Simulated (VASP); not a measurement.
# In2Ni3S2 (R-3m) in VASP: single point with PBEsol

Aim: the single point of In2Ni3S2 with PBEsol.

Everything below comes from runs of VASP 6.6.1. Logs are shortened: lines on timing, memory, paths and dates and some standing lists are left out, and cuts for length are marked.

## Step 1: The cell of the first run

It takes space group R-3m (No. 166, trigonal). The conventional cell has a = 5.320 Å, b = 5.320 Å, c = 13.392 Å, α = 90.00°, β = 90.00°, γ = 120.00°. Within 3.5 Å of In (site symmetry -3m) lie 6 Ni at 2.66 Å and 8 S at 2.97 to 3.42 Å. In (site symmetry -3m) has 6 Ni at 2.71 Å and 8 S at 3.16 to 3.73 Å and 6 In at 3.80 Å within 3.8 Å. Within 2.8 Å of Ni (site symmetry 2/m) lie 2 S at 2.15 Å and 4 In at 2.66 to 2.71 Å and 4 Ni at 2.66 Å. S (site symmetry 3m) has 3 Ni at 2.15 Å within 2.8 Å.

## Step 2: Single point, PBEsol

Contents of INCAR:

```
SYSTEM = In2Ni3S2
  ALGO = Normal
  EDIFF = 1E-6
  ENCUT = 520
  GGA = PS
  ISIF = 2
  ISMEAR = 0
  LASPH = .TRUE.
  LCHARG = .FALSE.
  LREAL = .FALSE.
  LWAVE = .FALSE.
  NBANDS = 43
  NELM = 60
  PREC = Accurate
  SIGMA = 0.1
```

Contents of KPOINTS:

```
k-points
0
G
  12 12 12
  0 0 0
```

Contents of POSCAR:

```
In2Ni3S2
1.0
    2.6600794543      1.5357975890      4.4641031140
   -2.6600794543      1.5357975890      4.4641031140
    0.0000000000     -3.0715951780      4.4641031140
In Ni S
2 3 2
Direct
    0.5000000000      0.5000000000      0.5000000000
    0.0000000000      0.0000000000      0.0000000000
    0.5000000000      0.0000000000      0.0000000000
    0.0000000000      0.5000000000      0.0000000000
    0.0000000000      0.0000000000      0.5000000000
    0.7214977306      0.7214977306      0.7214977306
    0.2785022694      0.2785022694      0.2785022694
```

Potentials or basis: VASP PAW PBE potentials, release 64 (In_d, Ni, S).

Command:

```
> cat potpaw_PBE.64/In_d/POTCAR potpaw_PBE.64/Ni/POTCAR potpaw_PBE.64/S/POTCAR > POTCAR
> mpirun -np 1 vasp_std > vasp.out
```

OUTCAR:

```text
SYSTEM = In2Ni3S2
   EDIFF = 1E-6
   ENCUT = 520
   GGA = PS
   ISIF = 2
   ISMEAR = 0
   LASPH = .TRUE.
   LREAL = .FALSE.
   NELM = 60
   PREC = Accurate

 ion  position               nearest neighbor table
   1  0.500  0.500  0.500-   3 2.66   4 2.66   3 2.66   4 2.66   5 2.66   5 2.66   6 2.97   7 2.97
                             2 3.80   2 3.80   2 3.80   2 3.80   2 3.80   2 3.80
   2  0.000  0.000  0.000-   5 2.71   5 2.71   3 2.71   4 2.71   4 2.71   3 2.71   6 3.16   7 3.16
                             6 3.16   7 3.16   6 3.16   7 3.16   1 3.80   1 3.80   1 3.80   1 3.80
   3  0.500  0.000  0.000-   6 2.15   7 2.15   1 2.66   5 2.66   1 2.66   5 2.66   4 2.66   4 2.66
                             2 2.71   2 2.71
   4  0.000  0.500  0.000-   6 2.15   7 2.15   1 2.66   5 2.66   5 2.66   1 2.66   3 2.66   3 2.66
                             2 2.71   2 2.71
   5  0.000  0.000  0.500-   6 2.15   7 2.15   3 2.66   4 2.66   4 2.66   3 2.66   1 2.66   1 2.66
                             2 2.71   2 2.71
   6  0.721  0.721  0.721-   5 2.15   4 2.15   3 2.15   1 2.97   2 3.16   2 3.16   2 3.16
   7  0.279  0.279  0.279-   5 2.15   4 2.15   3 2.15   1 2.97   2 3.16   2 3.16   2 3.16

  LATTYP: Found a trigonal (rhomboedric) cell.
 ALAT       =     5.4187557197
 COS(alpha) =     0.5180299332

  Lattice vectors:

 A1 = (   2.6600794543,   1.5357975890,   4.4641031140)
 A2 = (  -2.6600794543,   1.5357975890,   4.4641031140)
 A3 = (   0.0000000000,  -3.0715951780,   4.4641031140)

Analysis of symmetry for initial positions (statically):
=====================================================================
 Subroutine PRICEL returns:
 Original cell was already a primitive cell.

 Routine SETGRP: Setting up the symmetry group for a
 trigonal (rhombohedral) supercell.

 Subroutine GETGRP returns: Found 12 space group operations
 (whereof 12 operations were pure point group operations)
 out of a pool of 12 trial point group operations.

The static configuration has the point symmetry D_3d.

Analysis of symmetry for dynamics (positions and initial velocities):
=====================================================================
 Subroutine PRICEL returns:
 Original cell was already a primitive cell.

 Routine SETGRP: Setting up the symmetry group for a
 trigonal (rhombohedral) supercell.

 Subroutine GETGRP returns: Found 12 space group operations
 (whereof 12 operations were pure point group operations)
 out of a pool of 12 trial point group operations.

The dynamic configuration has the point symmetry D_3d.

 Subroutine INISYM returns: Found 12 space group operations
 (whereof 12 operations are pure point group operations),
 and found     1 'primitive' translations

----------------------------------------------------------------------------------------

                                     Primitive cell

  volume of cell :     109.4244

  direct lattice vectors                    reciprocal lattice vectors
     2.660079454  1.535797589  4.464103114     0.187964310  0.108521245  0.074669721
    -2.660079454  1.535797589  4.464103114    -0.187964310  0.108521245  0.074669721
     0.000000000 -3.071595178  4.464103114     0.000000000 -0.217042490  0.074669721

  length of vectors
     5.418755720  5.418755720  5.418755720     0.229527797  0.229527797  0.229527797

  position of ions in fractional coordinates (direct lattice)
     0.500000000  0.500000000  0.500000000
     0.000000000  0.000000000  0.000000000
     0.500000000  0.000000000  0.000000000
     0.000000000  0.500000000  0.000000000
     0.000000000  0.000000000  0.500000000
     0.721497731  0.721497731  0.721497731
     0.278502269  0.278502269  0.278502269

  ion indices of the primitive-cell ions
   primitive index   ion index
                 1           1
                 2           2
                 3           3
                 4           4
                 5           5
                 6           6
                 7           7

----------------------------------------------------------------------------------------

 KPOINTS: k-points

Automatic generation of k-mesh.
 Grid dimensions read from file:
 generate k-points for:   12   12   12

 Generating k-lattice:

  Cartesian coordinates                     Fractional coordinates (reciprocal lattice)
     0.015663693  0.009043437  0.006222477     0.083333333  0.000000000  0.000000000
    -0.015663693  0.009043437  0.006222477     0.000000000  0.083333333  0.000000000
     0.000000000 -0.018086874  0.006222477     0.000000000  0.000000000  0.083333333

  Length of vectors
     0.019127316  0.019127316  0.019127316

  Shift w.r.t. Gamma in fractional coordinates (k-lattice)
     0.000000000  0.000000000  0.000000000

 Subroutine IBZKPT returns following result:
 ===========================================

 Found    189 irreducible k-points:

 Following reciprocal coordinates:
            Coordinates               Weight
  0.000000  0.000000  0.000000      1.000000
  0.083333  0.000000 -0.000000      6.000000
  0.166667  0.000000  0.000000      6.000000
  0.250000  0.000000 -0.000000      6.000000
  0.333333  0.000000  0.000000      6.000000
  0.416667  0.000000 -0.000000      6.000000
[... 16 lines left out ...]
  0.500000  0.166667 -0.000000     12.000000
 -0.416667  0.166667  0.000000     12.000000
 [... further k-points ...]
   k-points           NKPTS =    189   k-points in BZ     NKDIM =    189   number of bands    NBANDS=     43
   number of dos      NEDOS =    301   number of ions     NIONS =      7
   total plane-waves  NPLWV =  64000
   dimension x,y,z NGX =    40 NGY =   40 NGZ =   40
   dimension x,y,z NGXF=    80 NGYF=   80 NGZF=   80
   ions per type =               2   3   2
   NGX,Y,Z   is equivalent  to a cutoff of  12.27, 12.27, 12.27 a.u.
   NGXF,Y,Z  is equivalent  to a cutoff of  24.54, 24.54, 24.54 a.u.
 SYSTEM =  In2Ni3S2
   PREC   = accura    normal or accurate (medium, high low for compatibility)
   ISTART =      0    job   : 0-new  1-cont  2-samecut
   ICHARG =      2    charge: 1-file 2-atom 10-const
   ISPIN  =      1    spin polarized calculation?
   LNONCOLLINEAR =      F non collinear calculations
   LSORBIT =      F    spin-orbit coupling
   LASPH  =      T    aspherical Exc in radial PAW
   ENCUT  =  520.0 eV  38.22 Ry    6.18 a.u.  10.08 10.08 10.08*2*pi/ulx,y,z
   NELM   =     60;   NELMIN=  2; NELMDL= -5     # of ELM steps
   EDIFF  = 0.1E-05   stopping-criterion for ELM
   LREAL  =      F    real-space projection
   EDIFFG = 0.1E-04   stopping-criterion for IOM
   NSW    =      0    number of steps for IOM
   IBRION =     -1    ionic relax: 0-MD 1-quasi-New 2-CG
   NFREE  =      0    steps in history (QN), initial steepest desc. (CG)
   ISIF   =      2    stress and relaxation
   ISYM   =      2    0-nonsym 1-usesym 2-fastsym
   POTIM  = 0.5000    time-step for ionic-motion
   TEBEG  =    0.0;   TEEND  =   0.0 temperature during run
   PSTRESS=    0.0 pullay stress
   NELECT =      68.0000    total number of electrons
   NUPDOWN=      -1.0000    fix difference up-down
   EMIN   =  10.00;   EMAX   =-10.00  energy-range for DOS
   EFERMI =   0.00;   METHOD = LEGACY
   ISMEAR =     0;   SIGMA  =   0.10  broadening in eV -4-tet -1-fermi 0-gaus
   EFERMI_NEDOS =   21; number of points for ismear=-14 and -15
   IALGO  =     38    algorithm
   IMIX   =      4    mixing-type and parameters
     AMIX     =   0.40;   BMIX     =  1.00
     AMIX_MAG =   1.60;   BMIX_MAG =  1.00
  volume/ion in A,a.u.               =      15.63       105.49
  Fermi-wavevector in a.u.,A,eV,Ry     =   1.397032  2.640008 26.554481  1.951699
  Thomas-Fermi vector in A             =   2.520328
   LORBIT       =      0    0 simple, 1 ext, 2 COOP (PROOUT), +10 PAW based schemes
   GGA     = PS    functional components
   LHFCALC =     F    Hartree Fock is set to
   AEXX    =    0.0000 exact exchange contribution
   IVDW    =     0    specifies the selected vdW correction
   LEPSILON=     F    determine dielectric tensor
   LRPA    =     F    only Hartree local field effects (RPA)
 non-spin polarized calculation
 Gauss-broadening in eV      SIGMA  =   0.10
  energy-cutoff  :      520.00
  volume of cell :      109.42
 maximum number of plane-waves:      2970
   NGX = 21   NGY = 21   NGZ = 21

 number of electron      67.9999974 magnetization

 Free energy of the ion-electron system (eV)
  ---------------------------------------------------
  ext. energy  EPLUGINS =         0.00000000
  ---------------------------------------------------
  free energy    TOTEN  =       -36.48446250 eV

  energy without entropy =      -36.46685696  energy(sigma->0) =      -36.47565973

 E-fermi :   8.7560     XC(G=0): -11.7191

 val. band max:        8.7526188346   @ k =  -0.4167   0.1667   0.0833
 cond. band min:       8.7579611595   @ k =   0.3333   0.2500   0.1667
 fundamental gap:      0.0053423249
 Fermi energy:         8.7560184720

 k-point     1 :       0.0000    0.0000    0.0000
  band No.  band energies     occupation
      1      -6.2165      2.00000
      2      -5.8014      2.00000
      3      -5.8014      2.00000
      4      -5.7828      2.00000
      5      -5.7828      2.00000
      6      -5.7631      2.00000
[... 35 lines left out ...]
     42      13.7700      0.00000
     43      14.1638      0.00000

 k-point     2 :       0.0833    0.0000   -0.0000
  band No.  band energies     occupation
      1      -6.1897      2.00000
      2      -5.8078      2.00000
      3      -5.7991      2.00000
      4      -5.7814      2.00000
      5      -5.7796      2.00000
      6      -5.7589      2.00000
[... 35 lines left out ...]
     42      13.8702      0.00000
     43      14.1978      0.00000

 k-point     3 :       0.1667    0.0000    0.0000
  band No.  band energies     occupation
      1      -6.1164      2.00000
      2      -5.8302      2.00000
      3      -5.7930      2.00000
      4      -5.7730      2.00000
      5      -5.7701      2.00000
      6      -5.7442      2.00000
[... 919 lines left out ...]
      6      -5.7025      2.00000
[... 35 lines left out ...]
     42      14.8370      0.00000
     43      15.7230      0.00000

 k-point    24 :      -0.4167    0.1667    0.0000
  band No.  band energies     occupation
      1      -5.9542      2.00000
      2      -5.9040      2.00000
      3      -5.7354      2.00000
      4      -5.7254      2.00000
      5      -5.7220      2.00000
      6      -5.7101      2.00000
[... 35 lines left out ...]
     42      15.0390      0.00000
     43      15.5665      0.00000

 [... further k-points ...]
[... 5 lines left out ...]
  --------------------------------------------------------------------------------------
  -------------------------------------------------------------------------------------
  Total        0.2249258      0.2249258      0.2564766      0.0000000      0.0000000      0.0000000
  in kB        3.2933335      3.2933335      3.7552965      0.0000000      0.0000000      0.0000000
  external PRESSURE =       3.4473211 kB  Pullay stress =       0.0000000 kB

 VOLUME and BASIS-vectors are now :
 -----------------------------------------------------------------------------
  energy-cutoff  :      520.00
  volume of cell :      109.42
      direct lattice vectors                 reciprocal lattice vectors
     2.660079454  1.535797589  4.464103114     0.187964310  0.108521245  0.074669721
    -2.660079454  1.535797589  4.464103114    -0.187964310  0.108521245  0.074669721
     0.000000000 -3.071595178  4.464103114     0.000000000 -0.217042490  0.074669721

 POSITION                                       TOTAL-FORCE (eV/Angst)
 -----------------------------------------------------------------------------------
      0.00000      0.00000      6.69615        -0.000000     -0.000000      0.000000
      0.00000      0.00000      0.00000        -0.000000     -0.000000     -0.000000
      1.33004      0.76790      2.23205        -0.000000     -0.000000      0.000000
     -1.33004      0.76790      2.23205         0.000000     -0.000000      0.000000
      0.00000     -1.53580      2.23205         0.000000     -0.000000     -0.000000
      0.00000      0.00000      9.66252        -0.000000      0.000000     -0.010362
      0.00000      0.00000      3.72979        -0.000000     -0.000000      0.010362
 -----------------------------------------------------------------------------------
    total drift:                               -0.000000      0.000000     -0.000000

  FREE ENERGIE OF THE ION-ELECTRON SYSTEM (eV)
  ---------------------------------------------------
  free  energy   TOTEN  =       -36.4844625028 eV

  energy  without entropy=      -36.4668569574  energy(sigma->0) =      -36.47565973
```

It took 35 min on 1 thread of Intel Xeon 8259CL, shared host; peak memory 0.8 GiB.

Results:

- Free energy: -36.4845 eV
- Pressure: 0.3 GPa
- Largest force: 0.010 eV/Å
- Band gap on the k mesh: zero (bands 34 and 35 overlap by 0.40 eV)

Forces in eV/Å, atoms in the order of the input:
```
In   0.000  0.000  0.000
In   0.000  0.000  0.000
Ni   0.000  0.000  0.000
Ni   0.000  0.000  0.000
Ni   0.000  0.000  0.000
S    0.000  0.000 -0.010
S    0.000  0.000  0.010
```

Caveat: the PAW data sets were made with another functional, which shifts forces and pressure a little; spin-orbit coupling is left out, which moves the levels of the heavy elements; the run has no spin polarisation.
